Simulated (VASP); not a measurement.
# AlNi3: U from linear response, part 2 of 3

What U does AlNi3 call for? The start is a computed cell from the Materials Project.

VASP 6.6.1, plane waves and PAW; the level of theory is named at each step.

Still holding for the runs below: The k-mesh is coarse for a metal.

So far. Step 2 (Ground state): The run ends at a pressure of 6.26 GPa. Step 3 (Shifted potential, frozen density, alpha -0.2): Energy at zero smearing: -42.20903 eV.

**4. Shifted potential, relaxed density, alpha -0.2**

Level of this step: PBE, with a shift of one shell's potential, spin-polarised from a ferromagnetic start; plane waves and PAW (Ni, Ni, Al) (VASP).

With self-consistency the other electrons screen the shift.

Input file INCAR:

```
SYSTEM = AlNi3
PREC = Accurate
ENCUT = 350
EDIFF = 1E-06
NELM = 150
ISMEAR = 1
SIGMA = 0.05
LREAL = .FALSE.
ALGO = Normal
GGA = PE
NBANDS = 52
ISPIN = 2
MAGMOM = 1 1 1 1 1 1 0 0
LASPH = .TRUE.
LMAXMIX = 4
LORBIT = 11
LWAVE = .FALSE.
LCHARG = .FALSE.
KPAR = 2
AMIX = 0.2
BMIX = 1E-04
AMIX_MAG = 0.8
BMIX_MAG = 1E-04
LDAU = .TRUE.
LDAUTYPE = 3
LDAUL = 2 -1 -1
LDAUU = -0.2 0 0
LDAUJ = -0.2 0 0
```

Input file POSCAR:

```
AlNi3
1.0
    7.0461094534      0.0000000000      0.0000000000
    0.0000000000      3.5230547267      0.0000000000
    0.0000000000      0.0000000000      3.5230547267
Ni Ni Al
1 5 2
Direct
    0.2500000000      0.5000000000      0.0000000000
    0.7500000000      0.5000000000      0.0000000000
    0.2500000000      0.0000000000      0.5000000000
    0.7500000000      0.0000000000      0.5000000000
    0.0000000000      0.5000000000      0.5000000000
    0.5000000000      0.5000000000      0.5000000000
    0.0000000000      0.0000000000      0.0000000000
    0.5000000000      0.0000000000      0.0000000000
```

Input file KPOINTS:

```
Automatic mesh
0
Gamma
2 4 4
0 0 0
```

The projector-augmented-wave data sets are Ni, Ni and Al (PBE family, release 64).

On the command line:

```bash
mpirun -np 2 vasp_std
```

The program printed:

```text
[banner, memory and clock lines left out]
running    2 mpi-ranks, on    1 nodes
 distrk:  each k-point on    1 cores,    2 groups
 distr:  one band on    1 cores,    1 groups

 POSCAR found type information on POSCAR NiNiAl
 POSCAR found :  3 types and       8 ions
 LDA part: xc-table for (Slater+PW92), standard interpolation
 found WAVECAR, reading the header
 POSCAR, INCAR and KPOINTS ok, starting setup
 FFT: planning ... GRIDC
 FFT: planning ... GRID_SOFT
 FFT: planning ... GRID
 reading WAVECAR
 the WAVECAR file was read successfully
 initial charge from wavefunction
 entering main loop
       N       E                     dE             d eps       ncg     rms          rms(c)
DAV:   1    -0.422088717774E+02   -0.42209E+02   -0.14520E-02  4920   0.258E+00    0.118E+00
DAV:   2    -0.422678723785E+02   -0.59001E-01   -0.31355E-01  4532   0.100E+01    0.308E+00
DAV:   3    -0.422017474328E+02    0.66125E-01   -0.18409E-01  4516   0.822E+00    0.699E-01
DAV:   4    -0.421986099418E+02    0.31375E-02   -0.10265E-02  4860   0.197E+00    0.151E-01
DAV:   5    -0.421987255840E+02   -0.11564E-03   -0.13408E-03  4748   0.510E-01    0.133E-01
DAV:   6    -0.421986946202E+02    0.30964E-04   -0.21816E-04  4300   0.269E-01    0.895E-02
DAV:   7    -0.421987058618E+02   -0.11242E-04   -0.53077E-05  4544   0.103E-01    0.530E-02
DAV:   8    -0.421987134319E+02   -0.75701E-05   -0.34067E-05  4780   0.156E-01    0.441E-02
DAV:   9    -0.421987038666E+02    0.95653E-05   -0.16489E-05  4564   0.107E-01    0.178E-02
DAV:  10    -0.421987055350E+02   -0.16684E-05   -0.58708E-06  3724   0.257E-02    0.789E-03
DAV:  11    -0.421987063881E+02   -0.85312E-06   -0.10430E-06  2228   0.917E-03
   1 F= -.42198706E+02 E0= -.42198452E+02  d E =-.762976E-03  mag=     0.4626
```

The job ended after 52 s (2 MPI ranks of Intel Xeon Platinum 8259CL at 2.50GHz (Skylake/Cascade Lake), shared host; peak memory 0.43 GiB).

From OUTCAR (step 4):

```text
 Found     18 irreducible k-points:

   NELECT =      66.0000    total number of electrons

 E-fermi :   9.9939

 spin component 1
 k-point     1 :       0.0000    0.0000    0.0000
  band No.  band energies     occupation
    ...
     25       8.9968      1.00000
     26       9.4647      1.00000
     27       9.4750      1.00000
     28       9.5387      1.00000
     29       9.8273      1.00001
     30      10.0902     -0.01006
     31      10.0946     -0.00762
     32      10.0998     -0.00534
     33      10.1060     -0.00338
     34      10.7841     -0.00000
    ...

 k-point     2 :       0.5000    0.0000    0.0000
  band No.  band energies     occupation
    ...
     28       9.3403      1.00000
     29       9.4339      1.00000
     30       9.4453      1.00000
     31       9.5746      1.00000
     32       9.5856      1.00000
     33      10.0946     -0.00763
     34      10.1059     -0.00340
     35      12.6130      0.00000
     36      12.6190      0.00000
     37      12.6329      0.00000
    ...

 k-point     3 :       0.0000    0.2500    0.0000
  band No.  band energies     occupation
    ...
     29       9.3380      1.00000
     30       9.3796      1.00000
     31       9.4398      1.00000
     32       9.5802      1.00000
     33       9.6163      1.00000
     34      10.1004     -0.00515
     35      12.3663      0.00000
     36      12.5046      0.00000
     37      12.6231      0.00000
     38      12.6260      0.00000
    ...

 k-point     4 :       0.0000    0.0000    0.2500
  band No.  band energies     occupation
    ...
     29       9.3529      1.00000
     30       9.3774      1.00000
     31       9.4349      1.00000
     32       9.5734      1.00000
     33       9.6193      1.00000
     34      10.0908     -0.00974
     35      12.3679      0.00000
     36      12.5091      0.00000
     37      12.6254      0.00000
     38      12.6255      0.00000
    ...

  Total        3.5534619      3.5530639      3.5330468      0.0000000      0.0000000      0.0000000
  in kB       65.0989643     65.0916725     64.7249624      0.0000000      0.0000000      0.0000000
  external PRESSURE =      64.9718664 kB  Pullay stress =       0.0000000 kB

 POSITION                                       TOTAL-FORCE (eV/Angst)
 -----------------------------------------------------------------------------------
      1.76153      1.76153      0.00000         0.000000      0.000000      0.000000
      5.28458      1.76153      0.00000        -0.000000      0.000000      0.000000
      1.76153      0.00000      1.76153        -0.000000      0.000000      0.000000
      5.28458      0.00000      1.76153         0.000000      0.000000      0.000000
      0.00000      1.76153      1.76153        -0.004518      0.000000      0.000000
      3.52305      1.76153      1.76153         0.004518      0.000000      0.000000
      0.00000      0.00000      0.00000        -0.022731      0.000000      0.000000
      3.52305      0.00000      0.00000         0.022731      0.000000      0.000000
 -----------------------------------------------------------------------------------
    total drift:                                0.000000     -0.000000     -0.000000

  FREE ENERGIE OF THE ION-ELECTRON SYSTEM (eV)
  ---------------------------------------------------
  free  energy   TOTEN  =       -42.1987063881 eV

  energy  without entropy=      -42.1979434122  energy(sigma->0) =      -42.19845206

 total charge
# of ion       s       p       d       tot
------------------------------------------
    1        0.509   0.544   8.367   9.421
    2        0.506   0.540   8.397   9.442
    3        0.506   0.542   8.397   9.445
    4        0.506   0.540   8.395   9.442
    5        0.506   0.541   8.396   9.443
    6        0.506   0.541   8.396   9.443
    7        0.408   0.411   0.000   0.818
    8        0.408   0.411   0.000   0.818
--------------------------------------------------
tot          3.855   4.070  50.349  58.274

 magnetization (x)
# of ion       s       p       d       tot
------------------------------------------
    1        0.001   0.003   0.070   0.074
    2        0.001   0.003   0.073   0.077
    3        0.001   0.003   0.072   0.076
    4        0.001   0.003   0.068   0.072
    5        0.001   0.003   0.070   0.074
    6        0.001   0.003   0.070   0.074
    7        0.003  -0.000   0.000   0.002
    8        0.003  -0.000   0.000   0.002
--------------------------------------------------
tot          0.011   0.018   0.423   0.452

[... 9 parts as in an earlier step ...]

[... 9 further parts left out ...]
```

This step gave:

```
electronic cycles                                 : 11
free energy (TOTEN)                               : -42.20 eV
energy at zero smearing                           : -42.20 eV
Fermi energy                                      : 9.994 eV
moment of the cell, from the last line of the log : 0.4626 μB
```

Energy at zero smearing: -42.19845 eV.

The run ends at a pressure of 6.50 GPa, with forces up to 0.023 eV/Å.

**5. Shifted potential, frozen density, alpha -0.1**

Changes to INCAR since step 4:

```diff
@@ -26,3 +26,4 @@
 LDAUL = 2 -1 -1
-LDAUU = -0.2 0 0
-LDAUJ = -0.2 0 0
+LDAUU = -0.1 0 0
+LDAUJ = -0.1 0 0
+ICHARG = 11
```

POSCAR is that of step 4.

KPOINTS is that of step 4.

The run starts from files that an earlier step left in the folder.

On the command line:

```bash
mpirun -np 2 vasp_std
```

The program printed:

```text
[... set-up lines as in an earlier step ...]
 entering main loop
       N       E                     dE             d eps       ncg     rms          rms(c)
DAV:   1    -0.430412696740E+02   -0.43041E+02   -0.36173E-03  4940   0.130E+00
DAV:   2    -0.430413786704E+02   -0.10900E-03   -0.10900E-03  4080   0.155E-01
DAV:   3    -0.430413790501E+02   -0.37969E-06   -0.37911E-06  4024   0.847E-03
   1 F= -.43041379E+02 E0= -.43040982E+02  d E =-.119127E-02  mag=     0.4174
```

Run time: 19 s. Hardware: 2 MPI ranks; peak memory 0.42 GiB.

OUTCAR, selected parts (step 5):

```text
   NELECT =      66.0000    total number of electrons

 E-fermi :   9.9960

 spin component 1
 k-point     1 :       0.0000    0.0000    0.0000
  band No.  band energies     occupation
    ...
     25       9.0068      1.00000
     26       9.4625      1.00000
     27       9.4816      1.00000
     28       9.5579      1.00000
     29       9.8349      1.00003
     30      10.0876     -0.01322
     31      10.0882     -0.01276
     32      10.1133     -0.00223
     33      10.1388     -0.00020
     34      10.7846     -0.00000
    ...

 k-point     2 :       0.5000    0.0000    0.0000
  band No.  band energies     occupation
    ...
     28       9.3377      1.00000
     29       9.4276      1.00000
     30       9.4697      1.00000
     31       9.5677      1.00000
     32       9.6134      1.00000
     33      10.0882     -0.01280
     34      10.1387     -0.00021
     35      12.6224      0.00000
     36      12.6224      0.00000
     37      12.6286      0.00000
    ...

  Total        1.6054612      1.6168780      1.7333685      0.0000000      0.0000000      0.0000000
  in kB       29.4118429     29.6209968     31.7550874      0.0000000      0.0000000      0.0000000
  external PRESSURE =      30.2626424 kB  Pullay stress =       0.0000000 kB

 POSITION                                       TOTAL-FORCE (eV/Angst)
 -----------------------------------------------------------------------------------
      1.76153      1.76153      0.00000         0.000000      0.000000      0.000000
      5.28458      1.76153      0.00000         0.000000      0.000000      0.000000
      1.76153      0.00000      1.76153         0.000000      0.000000      0.000000
      5.28458      0.00000      1.76153         0.000000      0.000000      0.000000
      0.00000      1.76153      1.76153        -0.016819      0.000000      0.000000
      3.52305      1.76153      1.76153         0.016819      0.000000      0.000000
      0.00000      0.00000      0.00000        -0.040495      0.000000      0.000000
      3.52305      0.00000      0.00000         0.040495      0.000000      0.000000
 -----------------------------------------------------------------------------------
    total drift:                                0.000000     -0.000000     -0.000000

  FREE ENERGIE OF THE ION-ELECTRON SYSTEM (eV)
  ---------------------------------------------------
  free  energy   TOTEN  =       -43.0413790501 eV

  energy  without entropy=      -43.0401877752  energy(sigma->0) =      -43.04098196

 magnetization (x)
# of ion       s       p       d       tot
------------------------------------------
    1        0.001   0.003   0.066   0.070
    2        0.000   0.003   0.067   0.070
    3        0.001   0.003   0.067   0.071
    4        0.001   0.003   0.063   0.067
    5        0.001   0.003   0.065   0.069
    6        0.001   0.003   0.065   0.069
    7        0.003  -0.000   0.000   0.002
    8        0.003  -0.000   0.000   0.002
--------------------------------------------------
tot          0.010   0.016   0.393   0.419

[... 10 parts as in an earlier step ...]

[... 12 further parts left out ...]
```

Numbers from this step:

* electronic cycles: 3
* free energy (TOTEN): -43.04 eV
* energy at zero smearing: -43.04 eV
* Fermi energy: 9.996 eV
* moment of the cell, from the last line of the log: 0.4174 μB

Energy at zero smearing: -43.04098 eV.

**6. Shifted potential, relaxed density, alpha -0.1**

Changes to INCAR since step 5:

```diff
@@ -28,2 +28 @@
 LDAUJ = -0.1 0 0
-ICHARG = 11
```

POSCAR is that of step 5.

KPOINTS is that of step 5.

On the command line:

```bash
mpirun -np 2 vasp_std
```

The program printed:

```text
[... set-up lines as in an earlier step ...]
 entering main loop
       N       E                     dE             d eps       ncg     rms          rms(c)
DAV:   1    -0.430412455722E+02   -0.43041E+02   -0.35819E-03  4948   0.129E+00    0.577E-01
DAV:   2    -0.430544694508E+02   -0.13224E-01   -0.70949E-02  4548   0.496E+00    0.145E+00
DAV:   3    -0.430390955778E+02    0.15374E-01   -0.35058E-02  4480   0.394E+00    0.232E-01
DAV:   4    -0.430387770812E+02    0.31850E-03   -0.14578E-03  4968   0.759E-01    0.631E-02
DAV:   5    -0.430387892731E+02   -0.12192E-04   -0.23620E-04  4844   0.238E-01    0.584E-02
DAV:   6    -0.430387795132E+02    0.97599E-05   -0.40990E-05  4304   0.126E-01    0.385E-02
DAV:   7    -0.430387800383E+02   -0.52512E-06   -0.16148E-05  4292   0.417E-02    0.183E-02
DAV:   8    -0.430387809535E+02   -0.91513E-06   -0.42319E-06  4212   0.472E-02
   1 F= -.43038781E+02 E0= -.43038435E+02  d E =-.103818E-02  mag=     0.4430
```

Wall time 38 s (2 MPI ranks); peak memory 0.44 GiB.

OUTCAR, selected parts (step 6):

```text
   NELECT =      66.0000    total number of electrons

 E-fermi :   9.9892

 spin component 1
 k-point     1 :       0.0000    0.0000    0.0000
  band No.  band energies     occupation
    ...
     25       8.9895      1.00000
     26       9.4621      1.00000
     27       9.4676      1.00000
     28       9.5309      1.00000
     29       9.8222      1.00001
     30      10.0888     -0.00819
     31      10.0910     -0.00709
     32      10.0941     -0.00574
     33      10.0969     -0.00470
     34      10.7842     -0.00000
    ...

 k-point     2 :       0.5000    0.0000    0.0000
  band No.  band energies     occupation
    ...
     28       9.3377      1.00000
     29       9.4305      1.00000
     30       9.4362      1.00000
     31       9.5709      1.00000
     32       9.5763      1.00000
     33      10.0910     -0.00709
     34      10.0968     -0.00474
     35      12.6177      0.00000
     36      12.6207      0.00000
     37      12.6274      0.00000
    ...

  Total        3.4862634      3.4807302      3.4715383      0.0000000      0.0000000      0.0000000
  in kB       63.8678975     63.7665300     63.5981345      0.0000000      0.0000000      0.0000000
  external PRESSURE =      63.7441873 kB  Pullay stress =       0.0000000 kB

 POSITION                                       TOTAL-FORCE (eV/Angst)
 -----------------------------------------------------------------------------------
      1.76153      1.76153      0.00000         0.000000      0.000000      0.000000
      5.28458      1.76153      0.00000         0.000000      0.000000      0.000000
      1.76153      0.00000      1.76153        -0.000000      0.000000      0.000000
      5.28458      0.00000      1.76153        -0.000000      0.000000      0.000000
      0.00000      1.76153      1.76153        -0.002418      0.000000      0.000000
      3.52305      1.76153      1.76153         0.002418      0.000000      0.000000
      0.00000      0.00000      0.00000        -0.011561      0.000000      0.000000
      3.52305      0.00000      0.00000         0.011561      0.000000      0.000000
 -----------------------------------------------------------------------------------
    total drift:                                0.000000      0.000000     -0.000000

  FREE ENERGIE OF THE ION-ELECTRON SYSTEM (eV)
  ---------------------------------------------------
  free  energy   TOTEN  =       -43.0387809535 eV

  energy  without entropy=      -43.0377427706  energy(sigma->0) =      -43.03843489

 magnetization (x)
# of ion       s       p       d       tot
------------------------------------------
    1        0.001   0.003   0.067   0.071
    2        0.001   0.003   0.068   0.072
    3        0.001   0.003   0.068   0.072
    4        0.001   0.003   0.066   0.070
    5        0.001   0.003   0.067   0.071
    6        0.001   0.003   0.067   0.071
    7        0.003  -0.000   0.000   0.002
    8        0.003  -0.000   0.000   0.002
--------------------------------------------------
tot          0.011   0.017   0.403   0.431

[... 9 parts as in an earlier step ...]

[... 13 further parts left out ...]
```

Numbers from this step:

```yaml
electronic_cycles: 8
fermi_energy: 9.989 eV
moment_of_the_cell_from_the_last_line_of_the_log: 0.443 μB
```

Energy at zero smearing: -43.03843 eV.

The run ends at a pressure of 6.37 GPa, with forces up to 0.012 eV/Å.

**7. Shifted potential, frozen density, alpha 0.1**

Changes to INCAR since step 6:

```diff
@@ -26,3 +26,4 @@
 LDAUL = 2 -1 -1
-LDAUU = -0.1 0 0
-LDAUJ = -0.1 0 0
+LDAUU = 0.1 0 0
+LDAUJ = 0.1 0 0
+ICHARG = 11
```

POSCAR is that of step 6.

KPOINTS is that of step 6.

The WAVECAR or CHGCAR of an earlier step is read.

On the command line:

```bash
mpirun -np 2 vasp_std
```

The program printed:

```text
[... set-up lines as in an earlier step ...]
 entering main loop
       N       E                     dE             d eps       ncg     rms          rms(c)
DAV:   1    -0.447258149320E+02   -0.44726E+02   -0.35834E-03  4972   0.130E+00
DAV:   2    -0.447259244412E+02   -0.10951E-03   -0.10951E-03  4040   0.153E-01
DAV:   3    -0.447259248147E+02   -0.37351E-06   -0.37272E-06  4056   0.849E-03
   1 F= -.44725925E+02 E0= -.44725579E+02  d E =-.103840E-02  mag=     0.4174
```

Elapsed: 19 s, on 2 MPI ranks; peak memory 0.42 GiB; 32 s of CPU time.

Parts of OUTCAR (step 7):

```text
  Total        5.1324792      5.1422289      5.0006703      0.0000000      0.0000000      0.0000000
  in kB       94.0263586     94.2049720     91.6116358      0.0000000      0.0000000      0.0000000
  external PRESSURE =      93.2809888 kB  Pullay stress =       0.0000000 kB

 POSITION                                       TOTAL-FORCE (eV/Angst)
 -----------------------------------------------------------------------------------
      1.76153      1.76153      0.00000         0.000000      0.000000      0.000000
      5.28458      1.76153      0.00000         0.000000      0.000000      0.000000
      1.76153      0.00000      1.76153        -0.000000      0.000000      0.000000
      5.28458      0.00000      1.76153        -0.000000      0.000000      0.000000
      0.00000      1.76153      1.76153         0.011642      0.000000      0.000000
      3.52305      1.76153      1.76153        -0.011642      0.000000      0.000000
      0.00000      0.00000      0.00000         0.035712      0.000000      0.000000
      3.52305      0.00000      0.00000        -0.035712      0.000000      0.000000
 -----------------------------------------------------------------------------------
    total drift:                                0.000000     -0.000000     -0.000000

  FREE ENERGIE OF THE ION-ELECTRON SYSTEM (eV)
  ---------------------------------------------------
  free  energy   TOTEN  =       -44.7259248147 eV

  energy  without entropy=      -44.7248864123  energy(sigma->0) =      -44.72557868

 magnetization (x)
# of ion       s       p       d       tot
------------------------------------------
    1        0.000   0.002   0.058   0.060
    2        0.001   0.002   0.058   0.061
    3        0.001   0.002   0.056   0.059
    4        0.000   0.002   0.062   0.065
    5        0.001   0.002   0.059   0.062
    6        0.001   0.002   0.059   0.062
    7        0.002  -0.001   0.000   0.002
    8        0.002  -0.001   0.000   0.002
--------------------------------------------------
tot          0.008   0.012   0.353   0.373

[... 2 parts as in an earlier step ...]

[... 1 further part left out ...]
[key lines of the parts left out:]
E-fermi :   9.9725
```

Energy at zero smearing: -44.72558 eV.

(Part 2 of 3 ends here.)

[Lines on the potential files, build, host, timing and source positions are cut from VASP's logs without a mark.]

[Logs are printed without paths, hosts, clocks, repeated set-up lines and the standing remarks that a program may print on its own settings, such as how far it seeks lower states.]

[Hosts, paths, dates, database ids (printed as entryN), source tags and the programs' standing remarks are cut or masked in the printed files.]

[Runs that stopped without an error message from VASP are left out.]

[In band tables of VASP the shares of atoms and orbitals are scaled to a sum of 1 inside the atoms' spheres.]
